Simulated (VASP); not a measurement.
Here is a VASP 6.6.1 calculation.

File INCAR:

```
PREC = Accurate
ENCUT = 520
EDIFF = 1E-8
ISMEAR = 0
SIGMA = 0.01
LREAL = F
LASPH = T
NELM = 80
ALGO = Normal
ISIF = 2
LWAVE = F
LCHARG = F
METAGGA = MS2
LMIXTAU = T
LEFG = T
```

The input KPOINTS:

```
Automatic mesh
0
Gamma
  2 7 7
```

File POSCAR:

```
SBr
1.0
   13.3505240000     -0.0586080000      0.2917840000
    0.0419780000      3.4894600000      2.6373210000
    0.0714690000     -3.4322570000      2.5632900000
Br S
4 4
Cartesian
    8.8945725696     -0.4024424933      2.7892303215
    4.5693984304      0.4010374933      2.7031646785
   11.2332574403      3.0480845885      2.8776815050
    2.2307135597     -3.0494895885      2.6147134950
    7.3939878169     -0.7421645523      4.3093518005
    6.1379379361      0.7750241493      4.2982091885
   12.7629172705     -0.7945843435      1.8276273181
    0.6555614825      0.7702409405      1.5793226709
```

Potentials or basis: VASP PAW PBE potentials, release 64 (Br, S).

Command:

```console
$ cat potpaw_PBE.64/Br/POTCAR potpaw_PBE.64/S/POTCAR > POTCAR
$ mpirun -np 1 vasp_std > vasp.out
```

Predict the largest force.

1.071 eV/Å.

Estimate the pressure.

1.4 GPa.

Forces on the atoms (eV/Å):
```
Br   0.715  0.120 -0.690
Br   0.085  0.031  0.106
Br   0.048 -0.001  0.019
Br   0.643 -0.010 -0.539
S   -0.848  0.167  0.632
S    0.041 -0.329 -0.047
S   -0.123  0.074  0.126
S   -0.561 -0.052  0.393
```

Caveat: the PAW data sets were made with another functional, which shifts forces and pressure a little.

Time and hardware: the VASP run behind this (8 atoms in its input) took 26 min (wall time) on one MPI rank of Intel Xeon Platinum 8488C (Sapphire Rapids). The host was shared with other jobs.
